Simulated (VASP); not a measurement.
# Li2MnOF3 (C2) in VASP: relaxation of the atoms with PBEsol+U

Aim: the relaxation of the atoms of Li2MnOF3 with PBEsol+U.

All numbers are computed with VASP 6.6.1; they aren't measurements. Logs are shortened: lines on timing, memory, paths and dates and some standing lists are left out, and cuts for length are marked.

## Step 1: The cell of the first run

It takes space group C2 (No. 5, monoclinic). The conventional cell has a = 9.847 Å, b = 5.826 Å, c = 5.275 Å, α = 90.00°, β = 90.75°, γ = 90.00°. Within 2.5 Å of Mn (site symmetry 2) lie 2 O at 1.90 Å and 4 F at 2.04 to 2.13 Å. Mn (site symmetry 2) has 2 O at 1.90 Å and 4 F at 2.00 to 2.22 Å within 2.5 Å. F (site symmetry 1) has 3 Li at 1.94 to 2.52 Å and 2 Mn at 2.13 to 2.22 Å within 2.6 Å. Within 2.6 Å of F (site symmetry 1) lie 3 Li at 1.93 to 2.09 Å and 1 Mn at 2.04 Å. F (site symmetry 1) has 3 Li at 1.94 to 2.26 Å and 1 Mn at 2.00 Å within 2.6 Å. O (site symmetry 1) has 2 Mn at 1.90 Å and 1 Li at 1.96 Å within 2.5 Å. Li (site symmetry 1) has 5 F at 1.93 to 2.25 Å and 1 O at 2.61 Å within 2.7 Å. Li (site symmetry 1) has 4 F at 1.93 to 2.52 Å and 1 O at 1.96 Å within 2.6 Å.

## Step 2: Relaxation of the atoms, PBEsol+U, collinear spin, ferromagnetic start

The input, INCAR:

```
PREC = Accurate
ENCUT = 520
EDIFF = 1E-6
ISMEAR = -1
SIGMA = 0.02
LREAL = F
LASPH = T
NELM = 150
ALGO = Normal
ISIF = 2
LWAVE = F
LCHARG = F
ISPIN = 2
MAGMOM = 4 4 0 0 0 0 0 0 0 0 0 0 0 0
LORBIT = 11
LMAXMIX = 4
LDAU = T
LDAUTYPE = 2
LDAUL = 2 -1 -1 -1
LDAUU = 3.9 0 0 0
LDAUJ = 0 0 0 0
LDAUPRINT = 1
GGA = PS
IBRION = 2
NSW = 60
EDIFFG = -0.03
KPAR = 8
```

The input, KPOINTS:

```
regular mesh
0
Gamma
  4 4 4
```

The input, POSCAR:

```
Li2MnOF3
1.0
    4.9234981309     -2.9130575000      0.0000000000
    4.9234981309      2.9130575000      0.0000000000
   -0.0694030457      0.0000000000      5.2741479027
Mn F O Li
2 6 2 4
Direct
    0.3666795000      0.6333205000      0.0000000000
    0.6137160000      0.3862840000      0.5000000000
    0.4760360000      0.2543720000      0.8333500000
    0.7456280000      0.5239640000      0.1666500000
    0.9996575000      0.7197085000      0.8633440000
    0.2802915000      0.0003425000      0.1366560000
    0.7210955000      0.0165605000      0.3746125000
    0.9834395000      0.2789045000      0.6253875000
    0.2940365000      0.5120185000      0.3074470000
    0.4879815000      0.7059635000      0.6925530000
    0.0722695000      0.3407215000      0.9727935000
    0.6592785000      0.9277305000      0.0272065000
    0.3341120000      0.0342200000      0.4936965000
    0.9657800000      0.6658880000      0.5063035000
```

Potentials or basis: VASP PAW PBE potentials, release 64 (Mn_pv, F, O, Li_sv).

Launch:

```sh
$ cat potpaw_PBE.64/Mn_pv/POTCAR potpaw_PBE.64/F/POTCAR potpaw_PBE.64/O/POTCAR potpaw_PBE.64/Li_sv/POTCAR > POTCAR
$ mpirun -np 8 vasp_std > vasp.out
```

OUTCAR:

```text
PREC = Accurate
   ENCUT = 520
   EDIFF = 1E-6
   ISMEAR = -1
   LREAL = F
   LASPH = T
   NELM = 150
   ISIF = 2
   ISPIN = 2
   LORBIT = 11
   GGA = PS
   IBRION = 2
   NSW = 60
   EDIFFG = -0.03

 ion  position               nearest neighbor table
   1  0.367  0.633  0.000-   9 1.90  10 1.90   5 2.04   6 2.04   3 2.13   4 2.13   2 3.00   2 3.00

   2  0.614  0.386  0.500-   9 1.90  10 1.90   7 2.00   8 2.00   4 2.22   3 2.22   1 3.00   1 3.00

   3  0.476  0.254  0.833-  12 1.94   1 2.13   2 2.22  11 2.25
   4  0.746  0.524  0.167-  11 1.94   1 2.13   2 2.22  12 2.25
   5  1.000  0.720  0.863-  14 1.93  12 1.93   1 2.04  11 2.09
   6  0.280  0.000  0.137-  13 1.93  11 1.93   1 2.04  12 2.09
   7  0.721  0.017  0.375-  14 1.94  12 1.97   2 2.00
   8  0.983  0.279  0.625-  13 1.94  11 1.97   2 2.00
   9  0.294  0.512  0.307-   2 1.90   1 1.90  14 1.96
  10  0.488  0.706  0.693-   2 1.90   1 1.90  13 1.96
  11  0.072  0.341  0.973-   6 1.93   4 1.94   8 1.97   5 2.09   3 2.25
  12  0.659  0.928  0.027-   5 1.93   3 1.94   7 1.97   6 2.09   4 2.25
  13  0.334  0.034  0.494-   6 1.93   8 1.94  10 1.96
  14  0.966  0.666  0.506-   5 1.93   7 1.94   9 1.96

  LATTYP: Found a base centered monoclinic cell.
 ALAT       =     9.8469962618
 B/A-ratio  =     0.5916641832
 C/A-ratio  =     0.5356561924
 COS(beta)  =    -0.0131579620

  Lattice vectors:

 A1 = (   4.9234981309,  -2.9130575000,   0.0000000000)
 A2 = (   4.9234981309,   2.9130575000,   0.0000000000)
 A3 = (  -0.0694030457,   0.0000000000,   5.2741479027)

Analysis of symmetry for initial positions (statically):
=====================================================================
 Subroutine PRICEL returns:
 Original cell was already a primitive cell.

 Routine SETGRP: Setting up the symmetry group for a
 base centered monoclinic supercell.

 Subroutine GETGRP returns: Found  2 space group operations
 (whereof  2 operations were pure point group operations)
 out of a pool of  4 trial point group operations.

The static configuration has the point symmetry C_2 .

Analysis of symmetry for dynamics (positions and initial velocities):
=====================================================================
 Subroutine PRICEL returns:
 Original cell was already a primitive cell.

 Routine SETGRP: Setting up the symmetry group for a
 base centered monoclinic supercell.

 Subroutine GETGRP returns: Found  2 space group operations
 (whereof  2 operations were pure point group operations)
 out of a pool of  4 trial point group operations.

The dynamic configuration has the point symmetry C_2 .

Analysis of structural, dynamic, and magnetic symmetry:
=====================================================================
 Subroutine PRICEL returns:
 Original cell was already a primitive cell.

 Routine SETGRP: Setting up the symmetry group for a
 base centered monoclinic supercell.

 Subroutine GETGRP returns: Found  2 space group operations
 (whereof  2 operations were pure point group operations)
 out of a pool of  4 trial point group operations.

The overall configuration has the point symmetry C_2 .

 Subroutine INISYM returns: Found  2 space group operations
 (whereof  2 operations are pure point group operations),
 and found     1 'primitive' translations

----------------------------------------------------------------------------------------

                                     Primitive cell

  volume of cell :     151.2882

  direct lattice vectors                    reciprocal lattice vectors
     4.923498131 -2.913057500  0.000000000     0.101553811 -0.171640965  0.001336357
     4.923498131  2.913057500  0.000000000     0.101553811  0.171640965  0.001336357
[... 425 lines left out ...]
  o =  0.0722  v =  0.0000  0.0000  0.0000  0.0000  0.0000  0.0000  0.0000  0.7307  0.5228 -0.4389      0.0000  0.0000  0.0000  0.0000  0.0000  0.0000  0.0000  0.0000  0.0000  0.0000
  o =  0.0991  v =  0.0000  0.0000  0.0000  0.0000  0.0000 -0.8795 -0.4758  0.0000  0.0000  0.0000      0.0000  0.0000  0.0000  0.0000  0.0000  0.0000  0.0000  0.0000  0.0000  0.0000
  o =  0.2428  v =  0.0000  0.0000  0.0000  0.0000  0.0000  0.0000  0.0000 -0.6378  0.7521 -0.1660      0.0000  0.0000  0.0000  0.0000  0.0000  0.0000  0.0000  0.0000  0.0000  0.0000
  o =  0.4838  v =  0.0000  0.0000  0.6522 -0.7435  0.1479  0.0000  0.0000  0.0000  0.0000  0.0000      0.0000  0.0000  0.0000  0.0000  0.0000  0.0000  0.0000  0.0000  0.0000  0.0000
  o =  0.9529  v =  0.0000  0.0000  0.0358 -0.1647 -0.9857  0.0000  0.0000  0.0000  0.0000  0.0000      0.0000  0.0000  0.0000  0.0000  0.0000  0.0000  0.0000  0.0000  0.0000  0.0000
  o =  0.9552  v =  0.0000  0.0000  0.7572  0.6482 -0.0808  0.0000  0.0000  0.0000  0.0000  0.0000      0.0000  0.0000  0.0000  0.0000  0.0000  0.0000  0.0000  0.0000  0.0000  0.0000
  o =  0.9607  v =  0.4835 -0.8753  0.0000  0.0000  0.0000  0.0000  0.0000  0.0000  0.0000  0.0000      0.0000  0.0000  0.0000  0.0000  0.0000  0.0000  0.0000  0.0000  0.0000  0.0000
  o =  0.9961  v = -0.8753 -0.4835  0.0000  0.0000  0.0000  0.0000  0.0000  0.0000  0.0000  0.0000      0.0000  0.0000  0.0000  0.0000  0.0000  0.0000  0.0000  0.0000  0.0000  0.0000

atom =   2  type =  1  l = 2

 onsite density matrix

spin component  1

  0.7219 -0.2206  0.0000  0.0000  0.0000
 -0.2206  0.7421  0.0000  0.0000  0.0000
  0.0000  0.0000  0.9593 -0.0051  0.0085
  0.0000  0.0000 -0.0051  0.9755 -0.0023
  0.0000  0.0000  0.0085 -0.0023  0.9638

spin component  2

  0.1430  0.0955  0.0000  0.0000  0.0000
  0.0955  0.1371  0.0000  0.0000  0.0000
  0.0000  0.0000  0.0579 -0.0088  0.0141
  0.0000  0.0000 -0.0088  0.0956 -0.0043
  0.0000  0.0000  0.0141 -0.0043  0.0655

 occupancies and eigenvectors

  o =  0.0445  v =  0.0000  0.0000  0.0000  0.0000  0.0000  0.6961 -0.7179  0.0000  0.0000  0.0000      0.0000  0.0000  0.0000  0.0000  0.0000  0.0000  0.0000  0.0000  0.0000  0.0000
  o =  0.0467  v =  0.0000  0.0000  0.0000  0.0000  0.0000  0.0000  0.0000  0.8065  0.0932 -0.5838      0.0000  0.0000  0.0000  0.0000  0.0000  0.0000  0.0000  0.0000  0.0000  0.0000
  o =  0.0730  v =  0.0000  0.0000  0.0000  0.0000  0.0000  0.0000  0.0000 -0.5223 -0.3502 -0.7775      0.0000  0.0000  0.0000  0.0000  0.0000  0.0000  0.0000  0.0000  0.0000  0.0000
  o =  0.0993  v =  0.0000  0.0000  0.0000  0.0000  0.0000  0.0000  0.0000 -0.2769  0.9320 -0.2337      0.0000  0.0000  0.0000  0.0000  0.0000  0.0000  0.0000  0.0000  0.0000  0.0000
  o =  0.2357  v =  0.0000  0.0000  0.0000  0.0000  0.0000 -0.7179 -0.6961  0.0000  0.0000  0.0000      0.0000  0.0000  0.0000  0.0000  0.0000  0.0000  0.0000  0.0000  0.0000  0.0000
  o =  0.5112  v = -0.7231 -0.6907  0.0000  0.0000  0.0000  0.0000  0.0000  0.0000  0.0000  0.0000      0.0000  0.0000  0.0000  0.0000  0.0000  0.0000  0.0000  0.0000  0.0000  0.0000
  o =  0.9525  v =  0.0000  0.0000  0.8069  0.1203 -0.5782  0.0000  0.0000  0.0000  0.0000  0.0000      0.0000  0.0000  0.0000  0.0000  0.0000  0.0000  0.0000  0.0000  0.0000  0.0000
  o =  0.9528  v = -0.6907  0.7231  0.0000  0.0000  0.0000  0.0000  0.0000  0.0000  0.0000  0.0000      0.0000  0.0000  0.0000  0.0000  0.0000  0.0000  0.0000  0.0000  0.0000  0.0000
  o =  0.9675  v =  0.0000  0.0000 -0.4531 -0.5021 -0.7367  0.0000  0.0000  0.0000  0.0000  0.0000      0.0000  0.0000  0.0000  0.0000  0.0000  0.0000  0.0000  0.0000  0.0000  0.0000
  o =  0.9787  v =  0.0000  0.0000 -0.3789  0.8564 -0.3506  0.0000  0.0000  0.0000  0.0000  0.0000      0.0000  0.0000  0.0000  0.0000  0.0000  0.0000  0.0000  0.0000  0.0000  0.0000

--------------------------------------- Ionic step       17  -------------------------------------------

 number of electron      91.9999991 magnetization       7.9999993

 Free energy of the ion-electron system (eV)
  ---------------------------------------------------
  ext. energy  EPLUGINS =         0.00000000
  ---------------------------------------------------
  free energy    TOTEN  =       -80.46694605 eV

  energy without entropy =      -80.46694605  energy(sigma->0) =      -80.46694605

 E-fermi :   1.6441     XC(G=0):  -9.8056

 val. band max:        1.0809452254   @ k =   0.0000   0.0000   0.2500
 cond. band min:       2.6676836309   @ k =   0.5000   0.5000   0.5000
 fundamental gap:      1.5867384056
 Fermi energy:         1.6441187225

 spin component 1

 k-point     1 :       0.0000    0.0000    0.0000
  band No.  band energies     occupation
      1     -48.6609      1.00000
      2     -48.5569      1.00000
      3     -48.5407      1.00000
      4     -48.3985      1.00000
      5     -48.3580      1.00000
      6     -48.3047      1.00000
[... 1453 lines left out ...]
     57      10.1389      0.00000
     58      10.3885      0.00000
 Fermi energy:         1.6441187225

 spin component 2

 k-point     1 :       0.0000    0.0000    0.0000
  band No.  band energies     occupation
      1     -44.9376      1.00000
      2     -44.5040      1.00000
      3     -44.5012      1.00000
      4     -43.9849      1.00000
      5     -43.8696      1.00000
      6     -43.6876      1.00000
[... 1453 lines left out ...]
     57      10.3593      0.00000
     58      10.6479      0.00000
 [bands above 58 left out]

------------------------ aborting loop because EDIFF is reached ----------------------------------------

  FORCE on cell =-STRESS in cart. coord.  units (eV):
  Direction    XX          YY          ZZ          XY          YZ          ZX
  --------------------------------------------------------------------------------------
  -------------------------------------------------------------------------------------
  Total       -2.5526939     -2.9710685     -2.8664750      0.0000000      0.0000000      0.2034059
  in kB      -27.0336192    -31.4643032    -30.3566339      0.0000000      0.0000000      2.1541154
  external PRESSURE =     -29.6181854 kB  Pullay stress =       0.0000000 kB
[... 29 lines left out ...]
  FREE ENERGIE OF THE ION-ELECTRON SYSTEM (eV)
  ---------------------------------------------------
  free  energy   TOTEN  =       -80.4669460487 eV

  energy  without entropy=      -80.4669460487  energy(sigma->0) =      -80.46694605

 reached required accuracy - stopping structural energy minimisation

 total charge

# of ion       s       p       d       tot
------------------------------------------
    1        0.261   6.324   4.833  11.418
    2        0.284   6.298   4.836  11.419
    3        1.733   4.356   0.000   6.089
    4        1.733   4.356   0.000   6.089
    5        1.730   4.376   0.000   6.106
    6        1.730   4.376   0.000   6.106
    7        1.729   4.369   0.000   6.099
    8        1.729   4.369   0.000   6.099
    9        1.558   3.447   0.000   5.005
   10        1.558   3.447   0.000   5.005
   11        2.013   0.045   0.000   2.058
   12        2.013   0.045   0.000   2.058
   13        2.015   0.049   0.000   2.064
   14        2.015   0.049   0.000   2.064
--------------------------------------------------
tot         22.101  45.908   9.669  77.678

 magnetization (x)

# of ion       s       p       d       tot
------------------------------------------
    1        0.013   0.030   3.833   3.876
    2        0.034   0.023   3.858   3.916
    3        0.005   0.042   0.000   0.046
    4        0.005   0.042   0.000   0.046
    5        0.002   0.016   0.000   0.017
    6        0.002   0.016   0.000   0.017
    7        0.001   0.003   0.000   0.003
    8        0.001   0.003   0.000   0.003
    9       -0.001  -0.077   0.000  -0.078
   10       -0.001  -0.077   0.000  -0.078
   11        0.000   0.001   0.000   0.001
   12        0.000   0.001   0.000   0.001
   13        0.000   0.001   0.000   0.002
   14        0.000   0.001   0.000   0.002
--------------------------------------------------
tot          0.060   0.024   7.691   7.776
```

Run time: 12 min. Hardware: 8 MPI ranks of AMD EPYC 9R14 (Zen 4), shared host; peak memory 0.59 GiB.

Results:

```
Free energy                                           : -80.4669 eV
Energy gained by relaxing                             : 2.4 meV/atom
Ionic steps                                           : 17
Largest force after relaxing                          : 0.023 eV/Å
Band gap on the k mesh                                : 1.59 eV (least direct gap 1.64 eV)
Net moment                                            : 8.00 μB per cell
Site moments                                          : Mn +3.88, +3.92; F +0.05, +0.02, +0.00 (each value once); O -0.08; Li +0.00 μB
Valence electrons inside the program's atomic spheres : Mn 11.42; F 6.09, 6.11, 6.10 (each value once); O 5.00; Li 2.06
```

Forces in eV/Å, atoms in the order of the input:
```
Mn   0.000 -0.015  0.000
Mn   0.000  0.000  0.000
F   -0.020 -0.001 -0.010
F    0.020 -0.001  0.010
F   -0.012  0.004 -0.014
F    0.012  0.004  0.014
F    0.014  0.005 -0.005
F   -0.014  0.005  0.005
O   -0.002 -0.004  0.015
O    0.002 -0.004 -0.015
Li  -0.003  0.002  0.009
Li   0.003  0.002 -0.009
Li  -0.010  0.000  0.005
Li   0.010  0.000 -0.005
```

Step by step:
```tsv
step	energy change (eV)	largest force (eV/Å)	pressure (GPa)
1	0.0000	0.3279	-4.58
2	-0.0133	0.1025	-3.97
3	-0.0145	0.1319	-3.73
4	-0.0181	0.1088	-3.62
5	-0.0189	0.1867	-3.55
6	-0.0218	0.1100	-3.48
7	-0.0245	0.1428	-3.33
8	-0.0272	0.0658	-3.26
9	-0.0285	0.0844	-3.11
10	-0.0287	0.0693	-3.14
11	-0.0305	0.0420	-3.09
12	-0.0318	0.0548	-2.98
13	-0.0326	0.0621	-3.05
14	-0.0326	0.0728	-3.05
15	-0.0331	0.0527	-3.00
16	-0.0331	0.0370	-3.00
17	-0.0335	0.0229	-2.96
```

Final structure:
```cif
data_structure
_symmetry_space_group_name_H-M 'P 1'
_symmetry_Int_Tables_number 1
_cell_length_a 5.7207
_cell_length_b 5.7207
_cell_length_c 5.2746
_cell_angle_alpha 90.649
_cell_angle_beta 90.649
_cell_angle_gamma 61.223
_cell_volume 151.29
loop_
_atom_site_label
_atom_site_type_symbol
_atom_site_fract_x
_atom_site_fract_y
_atom_site_fract_z
_atom_site_occupancy
Mn1 Mn 0.37042 0.62958 0.00000 1
Mn2 Mn 0.61206 0.38794 0.50000 1
F1 F 0.48187 0.25629 0.83774 1
F2 F 0.74371 0.51813 0.16226 1
F3 F 0.00317 0.71428 0.86841 1
F4 F 0.28572 0.99683 0.13159 1
F5 F 0.72279 0.02082 0.37451 1
F6 F 0.97918 0.27721 0.62549 1
O1 O 0.29596 0.51649 0.30791 1
O2 O 0.48351 0.70404 0.69209 1
Li1 Li 0.06907 0.34038 0.97015 1
Li2 Li 0.65962 0.93093 0.02985 1
Li3 Li 0.31837 0.02546 0.48911 1
Li4 Li 0.97454 0.68163 0.51089 1
```

Eigenvalues of the final occupation matrices:
```tsv
site	spin	trace	eigenvalues
site 1 d	1	4.35	0.48 0.95 0.96 0.96 1.00
site 1 d	2	0.51	0.03 0.07 0.07 0.10 0.24
site 2 d	1	4.36	0.51 0.95 0.95 0.97 0.98
site 2 d	2	0.50	0.04 0.05 0.07 0.10 0.24
```

Caveat: the cutoff is under 1.25 times the usual one of these potentials, so pressure, stress and relaxed cells hold a basis-set (Pulay) error; the PAW data sets were made with another functional, which shifts forces and pressure a little; only a ferromagnetic start was run, and an antiferromagnetic order may lie lower in energy.
